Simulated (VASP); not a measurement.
# TaReSe4 (P-6m2) in VASP: notebook

Runs on TaReSe4. Level: PBEsol. Tasks: single point.

Everything below comes from runs of VASP 6.6.1. Logs are shortened: lines on timing, memory, paths and dates and some standing lists are left out, and cuts for length are marked.

### Step 1. The crystal as given

The structure is hexagonal, space group P-6m2 (No. 187). Conventional cell: a = 3.383 Å, b = 3.383 Å, c = 12.658 Å, α = 90.00°, β = 90.00°, γ = 120.00°. Ta (site symmetry -6m2) has 6 Se at 2.56 Å as nearest neighbours. Around Re (site symmetry -6m2) lie 6 Se at 2.49 Å. Se (site symmetry 3m) is surrounded by 3 Ta at 2.56 Å. Se (site symmetry 3m) is surrounded by 3 Re at 2.49 Å.

The cell comes from a database or a generator and needn't be the stable form of this composition.

### Step 2. Single point, PBEsol

File INCAR:

```
ALGO = Normal ; EDIFF = 1E-6
ENCUT = 520 ; GGA = PS
ISIF = 2 ; ISMEAR = 0
LASPH = T ; LCHARG = T
LELF = T ; LREAL = F
LVHAR = T ; LWAVE = F
NBANDS = 30 ; NELM = 80
PREC = Accurate ; SIGMA = 0.1
```

File KPOINTS:

```
k-points
0
Gamma
  8 8 2
```

File POSCAR:

```
TaReSe4
1.0
    3.3834306648      0.0000000000      0.0000000000
   -1.6917148426      2.9301369888      0.0000000000
    0.0000000000      0.0000000000     12.6582234519
Ta Re Se
1 1 4
Direct
    0.0000000000      0.0000000000      0.0000000000
    0.3333333333      0.6666666667      0.5000000000
    0.3333333333      0.6666666667      0.1301690000
    0.0000000000      0.0000000000      0.3782320000
    0.0000000000      0.0000000000      0.6217680000
    0.3333333333      0.6666666667      0.8698310000
```

Potentials or basis: VASP PAW PBE potentials, release 64 (Ta_pv, Re, Se).

Command:

```
> cat potpaw_PBE.64/Ta_pv/POTCAR potpaw_PBE.64/Re/POTCAR potpaw_PBE.64/Se/POTCAR > POTCAR
> mpirun -np 1 vasp_std > vasp.out
```

OUTCAR:

```text
EDIFF = 1E-6
   ENCUT = 520
   GGA = PS
   ISIF = 2
   ISMEAR = 0
   LASPH = T
   LREAL = F
   NELM = 80
   PREC = Accurate

 ion  position               nearest neighbor table
   1  0.000  0.000  0.000-   3 2.56   6 2.56   3 2.56   6 2.56   3 2.56   6 2.56
   2  0.333  0.667  0.500-   4 2.49   5 2.49   4 2.49   5 2.49   4 2.49   5 2.49
   3  0.333  0.667  0.130-   1 2.56   1 2.56   1 2.56
   4  0.000  0.000  0.378-   2 2.49   2 2.49   2 2.49
   5  0.000  0.000  0.622-   2 2.49   2 2.49   2 2.49
   6  0.333  0.667  0.870-   1 2.56   1 2.56   1 2.56

  LATTYP: Found a hexagonal cell.
 ALAT       =     3.3834306648
 C/A-ratio  =     3.7412392054

  Lattice vectors:

 A1 = (   3.3834306648,   0.0000000000,   0.0000000000)
 A2 = (  -1.6917148426,   2.9301369888,   0.0000000000)
 A3 = (   0.0000000000,   0.0000000000,  12.6582234519)

Analysis of symmetry for initial positions (statically):
=====================================================================
 Subroutine PRICEL returns:
 Original cell was already a primitive cell.

 Routine SETGRP: Setting up the symmetry group for a
 hexagonal supercell.

 Subroutine GETGRP returns: Found 12 space group operations
 (whereof 12 operations were pure point group operations)
 out of a pool of 24 trial point group operations.

The static configuration has the point symmetry D_3h.

Analysis of symmetry for dynamics (positions and initial velocities):
=====================================================================
 Subroutine PRICEL returns:
 Original cell was already a primitive cell.

 Routine SETGRP: Setting up the symmetry group for a
 hexagonal supercell.

 Subroutine GETGRP returns: Found 12 space group operations
 (whereof 12 operations were pure point group operations)
 out of a pool of 24 trial point group operations.

The dynamic configuration has the point symmetry D_3h.

 Subroutine INISYM returns: Found 12 space group operations
 (whereof 12 operations are pure point group operations),
 and found     1 'primitive' translations

----------------------------------------------------------------------------------------

                                     Primitive cell

  volume of cell :     125.4926

  direct lattice vectors                    reciprocal lattice vectors
     3.383430665  0.000000000  0.000000000     0.295558000  0.170640437  0.000000000
    -1.691714843  2.930136989  0.000000000     0.000000000  0.341280972  0.000000000
     0.000000000  0.000000000 12.658223452     0.000000000  0.000000000  0.079000027

  length of vectors
     3.383430665  3.383430490 12.658223452     0.341280955  0.341280972  0.079000027

  position of ions in fractional coordinates (direct lattice)
     0.000000000  0.000000000  0.000000000
     0.333333333  0.666666667  0.500000000
     0.333333333  0.666666667  0.130169000
     0.000000000  0.000000000  0.378232000
     0.000000000  0.000000000  0.621768000
     0.333333333  0.666666667  0.869831000

  ion indices of the primitive-cell ions
   primitive index   ion index
                 1           1
                 2           2
                 3           3
                 4           4
                 5           5
                 6           6

----------------------------------------------------------------------------------------

 KPOINTS: k-points

Automatic generation of k-mesh.
 Grid dimensions read from file:
 generate k-points for:    8    8    2

 Generating k-lattice:

  Cartesian coordinates                     Fractional coordinates (reciprocal lattice)
     0.036944750  0.021330055  0.000000000     0.125000000  0.000000000  0.000000000
     0.000000000  0.042660122  0.000000000     0.000000000  0.125000000  0.000000000
     0.000000000  0.000000000  0.039500014     0.000000000  0.000000000  0.500000000

  Length of vectors
     0.042660119  0.042660122  0.039500014

  Shift w.r.t. Gamma in fractional coordinates (k-lattice)
     0.000000000  0.000000000  0.000000000

 Subroutine IBZKPT returns following result:
 ===========================================

 Found     20 irreducible k-points:

 Following reciprocal coordinates:
            Coordinates               Weight
  0.000000  0.000000  0.000000      1.000000
  0.125000  0.000000  0.000000      6.000000
  0.250000  0.000000  0.000000      6.000000
  0.375000  0.000000  0.000000      6.000000
  0.500000  0.000000  0.000000      3.000000
  0.125000  0.125000  0.000000      6.000000
[... 12 lines left out ...]
  0.250000  0.250000  0.500000      6.000000
  0.375000  0.250000  0.500000      6.000000
   k-points           NKPTS =     20   k-points in BZ     NKDIM =     20   number of bands    NBANDS=     30
   number of dos      NEDOS =    301   number of ions     NIONS =      6
   total plane-waves  NPLWV =  75264
   dimension x,y,z NGX =    28 NGY =   28 NGZ =   96
   dimension x,y,z NGXF=    56 NGYF=   56 NGZF=  192
   ions per type =               1   1   4
   NGX,Y,Z   is equivalent  to a cutoff of  13.76, 13.76, 12.61 a.u.
   NGXF,Y,Z  is equivalent  to a cutoff of  27.52, 27.52, 25.22 a.u.
 SYSTEM =  unknown system
   PREC   = accura    normal or accurate (medium, high low for compatibility)
   ISTART =      0    job   : 0-new  1-cont  2-samecut
   ICHARG =      2    charge: 1-file 2-atom 10-const
   ISPIN  =      1    spin polarized calculation?
   LNONCOLLINEAR =      F non collinear calculations
   LSORBIT =      F    spin-orbit coupling
   LASPH  =      T    aspherical Exc in radial PAW
   ENCUT  =  520.0 eV  38.22 Ry    6.18 a.u.   6.29  6.29 23.54*2*pi/ulx,y,z
   NELM   =     80;   NELMIN=  2; NELMDL= -5     # of ELM steps
   EDIFF  = 0.1E-05   stopping-criterion for ELM
   LREAL  =      F    real-space projection
   EDIFFG = 0.1E-04   stopping-criterion for IOM
   NSW    =      0    number of steps for IOM
   IBRION =     -1    ionic relax: 0-MD 1-quasi-New 2-CG
   NFREE  =      0    steps in history (QN), initial steepest desc. (CG)
   ISIF   =      2    stress and relaxation
   ISYM   =      2    0-nonsym 1-usesym 2-fastsym
   POTIM  = 0.5000    time-step for ionic-motion
   TEBEG  =    0.0;   TEEND  =   0.0 temperature during run
   PSTRESS=    0.0 pullay stress
   NELECT =      42.0000    total number of electrons
   NUPDOWN=      -1.0000    fix difference up-down
   EMIN   =  10.00;   EMAX   =-10.00  energy-range for DOS
   EFERMI =   0.00;   METHOD = LEGACY
   ISMEAR =     0;   SIGMA  =   0.10  broadening in eV -4-tet -1-fermi 0-gaus
   EFERMI_NEDOS =   21; number of points for ismear=-14 and -15
   IALGO  =     38    algorithm
   IMIX   =      4    mixing-type and parameters
     AMIX     =   0.40;   BMIX     =  1.00
     AMIX_MAG =   1.60;   BMIX_MAG =  1.00
  volume/ion in A,a.u.               =      20.92       141.14
  Fermi-wavevector in a.u.,A,eV,Ry     =   1.136629  2.147917 17.577703  1.291925
  Thomas-Fermi vector in A             =   2.273334
   LORBIT       =      0    0 simple, 1 ext, 2 COOP (PROOUT), +10 PAW based schemes
   GGA     = PS    functional components
   LHFCALC =     F    Hartree Fock is set to
   AEXX    =    0.0000 exact exchange contribution
   IVDW    =     0    specifies the selected vdW correction
   LEPSILON=     F    determine dielectric tensor
   LRPA    =     F    only Hartree local field effects (RPA)
 non-spin polarized calculation
 Gauss-broadening in eV      SIGMA  =   0.10
  energy-cutoff  :      520.00
  volume of cell :      125.49
 maximum number of plane-waves:      3420
 NGX is ok and might be reduce to    28
   NGX = 13   NGY = 13   NGZ = 47

 number of electron      42.0000000 magnetization

 Free energy of the ion-electron system (eV)
  ---------------------------------------------------
  ext. energy  EPLUGINS =         0.00000000
  ---------------------------------------------------
  free energy    TOTEN  =       -44.24487813 eV

  energy without entropy =      -44.22010415  energy(sigma->0) =      -44.23249114

 E-fermi :   5.0290     XC(G=0): -10.6334

 val. band max:        4.9827720678   @ k =   0.3750   0.1250   0.5000
 cond. band min:       5.0384924100   @ k =   0.1250   0.1250   0.0000
 fundamental gap:      0.0557203422
 Fermi energy:         5.0290138122

 k-point     1 :       0.0000    0.0000    0.0000
  band No.  band energies     occupation
      1     -29.3376      2.00000
      2     -29.2180      2.00000
      3     -29.2180      2.00000
      4     -11.2293      2.00000
      5      -9.6294      2.00000
      6      -9.3989      2.00000
[... 22 lines left out ...]
     29       8.5670      0.00000
     30       8.5670      0.00000

 k-point     2 :       0.1250    0.0000    0.0000
  band No.  band energies     occupation
      1     -29.3295      2.00000
      2     -29.2574      2.00000
      3     -29.2270      2.00000
      4     -11.0229      2.00000
      5      -9.5341      2.00000
      6      -9.1836      2.00000
[... 22 lines left out ...]
     29       8.8507      0.00000
     30       9.5381      0.00000

 k-point     3 :       0.2500    0.0000    0.0000
  band No.  band energies     occupation
      1     -29.3513      2.00000
      2     -29.3099      2.00000
      3     -29.2486      2.00000
      4     -10.4726      2.00000
      5      -9.2847      2.00000
      6      -8.6140      2.00000
[... 22 lines left out ...]
     29       9.6054      0.00000
     30      10.6027      0.00000

 k-point     4 :       0.3750    0.0000    0.0000
  band No.  band energies     occupation
      1     -29.4434      2.00000
      2     -29.2902      2.00000
      3     -29.2701      2.00000
      4      -9.8155      2.00000
      5      -9.0004      2.00000
      6      -7.9404      2.00000
[... 22 lines left out ...]
     29       9.3076      0.00000
     30      10.0861      0.00000

 k-point     5 :       0.5000    0.0000    0.0000
  band No.  band energies     occupation
      1     -29.4810      2.00000
      2     -29.2820      2.00000
      3     -29.2790      2.00000
      4      -9.4946      2.00000
      5      -8.8692      2.00000
      6      -7.6131      2.00000
[... 22 lines left out ...]
     29       9.5084      0.00000
     30       9.7658      0.00000
[... 394 lines left out ...]
     29       9.9798      0.00000
     30      10.4588      0.00000

 k-point    18 :       0.3750    0.1250    0.5000
  band No.  band energies     occupation
      1     -29.4608      2.00000
      2     -29.2999      2.00000
      3     -29.2820      2.00000
      4      -9.5092      2.00000
      5      -8.8656      2.00000
      6      -7.6250      2.00000
[... 22 lines left out ...]
     29       9.4126      0.00000
     30       9.8947      0.00000

 k-point    19 :       0.2500    0.2500    0.5000
  band No.  band energies     occupation
      1     -29.4330      2.00000
      2     -29.3284      2.00000
      3     -29.2820      2.00000
      4      -9.5238      2.00000
      5      -8.8616      2.00000
      6      -7.6377      2.00000
[... 22 lines left out ...]
     29      10.0317      0.00000
     30      10.3733      0.00000

 k-point    20 :       0.3750    0.2500    0.5000
  band No.  band energies     occupation
      1     -29.4364      2.00000
      2     -29.3583      2.00000
      3     -29.2762      2.00000
      4      -9.2930      2.00000
      5      -8.7576      2.00000
      6      -7.4028      2.00000
[... 22 lines left out ...]
     29       9.6440      0.00000
     30      10.5347      0.00000

------------------------ aborting loop because EDIFF is reached ----------------------------------------

  FORCE on cell =-STRESS in cart. coord.  units (eV):
  Direction    XX          YY          ZZ          XY          YZ          ZX
  --------------------------------------------------------------------------------------
  -------------------------------------------------------------------------------------
  Total        1.9593174      1.9593175      2.7316842      0.0000003      0.0000000      0.0000000
  in kB       25.0148213     25.0148227     34.8757147      0.0000042      0.0000000      0.0000000
  external PRESSURE =      28.3017862 kB  Pullay stress =       0.0000000 kB

 VOLUME and BASIS-vectors are now :
 -----------------------------------------------------------------------------
  energy-cutoff  :      520.00
  volume of cell :      125.49
      direct lattice vectors                 reciprocal lattice vectors
     3.383430665  0.000000000  0.000000000     0.295558000  0.170640437  0.000000000
    -1.691714843  2.930136989  0.000000000     0.000000000  0.341280972  0.000000000
     0.000000000  0.000000000 12.658223452     0.000000000  0.000000000  0.079000027

 POSITION                                       TOTAL-FORCE (eV/Angst)
 -----------------------------------------------------------------------------------
      0.00000      0.00000      0.00000        -0.000000      0.000000      0.000000
      0.00000      1.95342      6.32911        -0.000000      0.000000      0.000000
      0.00000      1.95342      1.64771         0.000000     -0.000000      0.564872
      0.00000      0.00000      4.78775         0.000000      0.000000     -0.516510
      0.00000      0.00000      7.87048         0.000000     -0.000000      0.516510
      0.00000      1.95342     11.01052         0.000000     -0.000000     -0.564872
 -----------------------------------------------------------------------------------
    total drift:                               -0.000003      0.000000     -0.000000

  FREE ENERGIE OF THE ION-ELECTRON SYSTEM (eV)
  ---------------------------------------------------
  free  energy   TOTEN  =       -44.2448781285 eV

  energy  without entropy=      -44.2201041494  energy(sigma->0) =      -44.23249114
```

Wall time 93 s (1 thread of Intel Xeon 6975P-C (Granite Rapids), shared host); peak memory 0.3 GiB.

What came out:

```yaml
Free_energy: -44.2449 eV
Pressure: 2.8 GPa
Largest_force: 0.565 eV/Å
Band_gap_on_the_k_mesh: none (metal or under the smearing width)
```

Forces in eV/Å, atoms in the order of the input:
```
Ta   0.000  0.000  0.000
Re   0.000  0.000  0.000
Se   0.000  0.000  0.565
Se   0.000  0.000 -0.517
Se   0.000  0.000  0.517
Se   0.000  0.000 -0.565
```

Stress tensor (GPa, compression positive):
```
2.50 0.00 0.00
0.00 2.50 0.00
0.00 0.00 3.49
```

Levels at points of the mesh, in eV from the Fermi level:
| k point | band 19 | band 20 | band 21 | band 22 | band 23 | band 24 |
| --- | --- | --- | --- | --- | --- | --- |
| (0.00, 0.00, 0.00) | -0.86 | -0.72 | 0.75 | 1.25 | 1.25 | 1.69 |
| (0.50, 0.00, 0.00) | -1.81 | -0.91 | -0.49 | -0.05 | 0.28 | 2.27 |
| (0.00, 0.00, 0.50) | -0.86 | -0.77 | 0.92 | 1.25 | 1.25 | 1.70 |
| (0.50, 0.00, 0.50) | -1.84 | -0.92 | -0.46 | -0.06 | 0.28 | 2.30 |

Caveat: the PAW data sets were made with another functional, which shifts forces and pressure a little; this functional lacks dispersion, which binds the layers, so the pressure and a relaxed spacing across them are unreliable. Spin-orbit coupling is left out, which matters for the levels of Re, Ta.

### Step 3. Single point, PBEsol

This run uses another cell than the first one, of 21.36 Å³/atom, 1.021 times its volume.

File INCAR:

```
  PREC = Accurate
  ENCUT = 520
  EDIFF = 1E-7
  ISMEAR = 0
  SIGMA = 0.1
  LREAL = F
  LASPH = T
  NELM = 100
  ALGO = Normal
  ISIF = 2
  LWAVE = F
  LCHARG = F
  GGA = PS
  NBANDS = 30
```

File KPOINTS:

```
regular mesh
0
Gamma
  8 8 2
```

POSCAR, as its differences from that of step 2:

```diff
@@ -2,5 +2,5 @@
 1.0
-    3.3834306648      0.0000000000      0.0000000000
-   -1.6917148426      2.9301369888      0.0000000000
-    0.0000000000      0.0000000000     12.6582234519
+    3.4072584263      0.0000000000      0.0000000000
+   -1.7036287199      2.9507724362      0.0000000000
+    0.0000000000      0.0000000000     12.7473688076
 Ta Re Se
```

Potentials or basis: VASP PAW PBE potentials, release 64 (Ta_pv, Re, Se).

Command:

```
> cat potpaw_PBE.64/Ta_pv/POTCAR potpaw_PBE.64/Re/POTCAR potpaw_PBE.64/Se/POTCAR > POTCAR
> mpirun -np 1 vasp_std > vasp.out
```

It took 1.8 min on 1 thread of Intel Xeon 6975P-C (Granite Rapids), shared host; peak memory 0.3 GiB.

Results (log left out):

```
Free energy            : -44.2689 eV
Pressure               : 0.0 GPa
Largest force          : 0.242 eV/Å
Band gap on the k mesh : none (metal or under the smearing width)
```

Forces in eV/Å, atoms in the order of the input:
```
Ta   0.000  0.000  0.000
Re   0.000  0.000  0.000
Se   0.000  0.000  0.242
Se   0.000  0.000 -0.125
Se   0.000  0.000  0.125
Se   0.000  0.000 -0.242
```

Stress tensor (GPa, compression positive):
```
-0.19  0.00  0.00
 0.00 -0.19  0.00
 0.00  0.00  0.47
```

Levels at points of the mesh, in eV from the Fermi level:
```tsv
k point	band 19	band 20	band 21	band 22	band 23	band 24
(0.00, 0.00, 0.00)	-0.86	-0.75	0.72	1.22	1.22	1.63
(0.50, 0.00, 0.00)	-1.80	-0.93	-0.48	-0.06	0.26	2.21
(0.00, 0.00, 0.50)	-0.87	-0.79	0.89	1.22	1.22	1.63
(0.50, 0.00, 0.50)	-1.83	-0.94	-0.45	-0.06	0.26	2.24
```

Caveat: the PAW data sets were made with another functional, which shifts forces and pressure a little; this functional lacks dispersion, which binds the layers, so the pressure and a relaxed spacing across them are unreliable. The run has no spin-orbit coupling, so splittings on Re, Ta are missing.

### Step 4. Single point, PBEsol

This run uses another cell than the first one, of 21.81 Å³/atom, 1.043 times its volume.

File INCAR:

```
SYSTEM = TaReSe4
ALGO = Normal
EDIFF = 1E-6
ENCUT = 520
GGA = PS
ISIF = 2
ISMEAR = 0
LASPH = .TRUE.
LCHARG = .FALSE.
LREAL = .FALSE.
LWAVE = .FALSE.
NBANDS = 30
NELM = 60
PREC = Accurate
SIGMA = 0.1
```

File KPOINTS:

```
k-points
0
G
  8 8 2
  0 0 0
```

POSCAR, as its differences from that of step 3:

```diff
@@ -2,5 +2,5 @@
 1.0
-    3.4072584263      0.0000000000      0.0000000000
-   -1.7036287199      2.9507724362      0.0000000000
-    0.0000000000      0.0000000000     12.7473688076
+    3.4307575029      0.0000000000      0.0000000000
+   -1.7153782548      2.9711232340      0.0000000000
+    0.0000000000      0.0000000000     12.8352844741
 Ta Re Se
```

Command:

```
> cat potpaw_PBE.64/Ta_pv/POTCAR potpaw_PBE.64/Re/POTCAR potpaw_PBE.64/Se/POTCAR > POTCAR
> mpirun -np 1 vasp_std > vasp.out
```

Wall time 89 s (1 thread of Intel Xeon 6975P-C (Granite Rapids), shared host); peak memory 0.3 GiB.

The run converged. Its results:

```yaml
Free_energy: -44.2485 eV
Pressure: -2.5 GPa
Largest_force: 0.232 eV/Å
Band_gap_on_the_k_mesh: none (metal or under the smearing width)
```

Forces on the atoms (eV/Å):
```
Ta   0.000  0.000  0.000
Re   0.000  0.000  0.000
Se   0.000  0.000 -0.058
Se   0.000  0.000  0.232
Se   0.000  0.000 -0.232
Se   0.000  0.000  0.058
```

Stress tensor (GPa, compression positive):
```
-2.59  0.00  0.00
 0.00 -2.59  0.00
 0.00  0.00 -2.23
```

Levels at points of the mesh, in eV from the Fermi level:
```csv
k point,band 19,band 20,band 21,band 22,band 23,band 24
"(0.00, 0.00, 0.00)",-0.87,-0.77,0.70,1.18,1.18,1.57
"(0.50, 0.00, 0.00)",-1.79,-0.95,-0.46,-0.06,0.24,2.16
"(0.00, 0.00, 0.50)",-0.87,-0.81,0.86,1.18,1.18,1.57
"(0.50, 0.00, 0.50)",-1.81,-0.95,-0.44,-0.06,0.24,2.19
```

Caveat: the PAW data sets were made with another functional, which shifts forces and pressure a little; this functional lacks dispersion, which binds the layers, so the pressure and a relaxed spacing across them are unreliable. Spin-orbit coupling is left out, which matters for the levels of Re, Ta.

(Continued in part 2 of 2.)
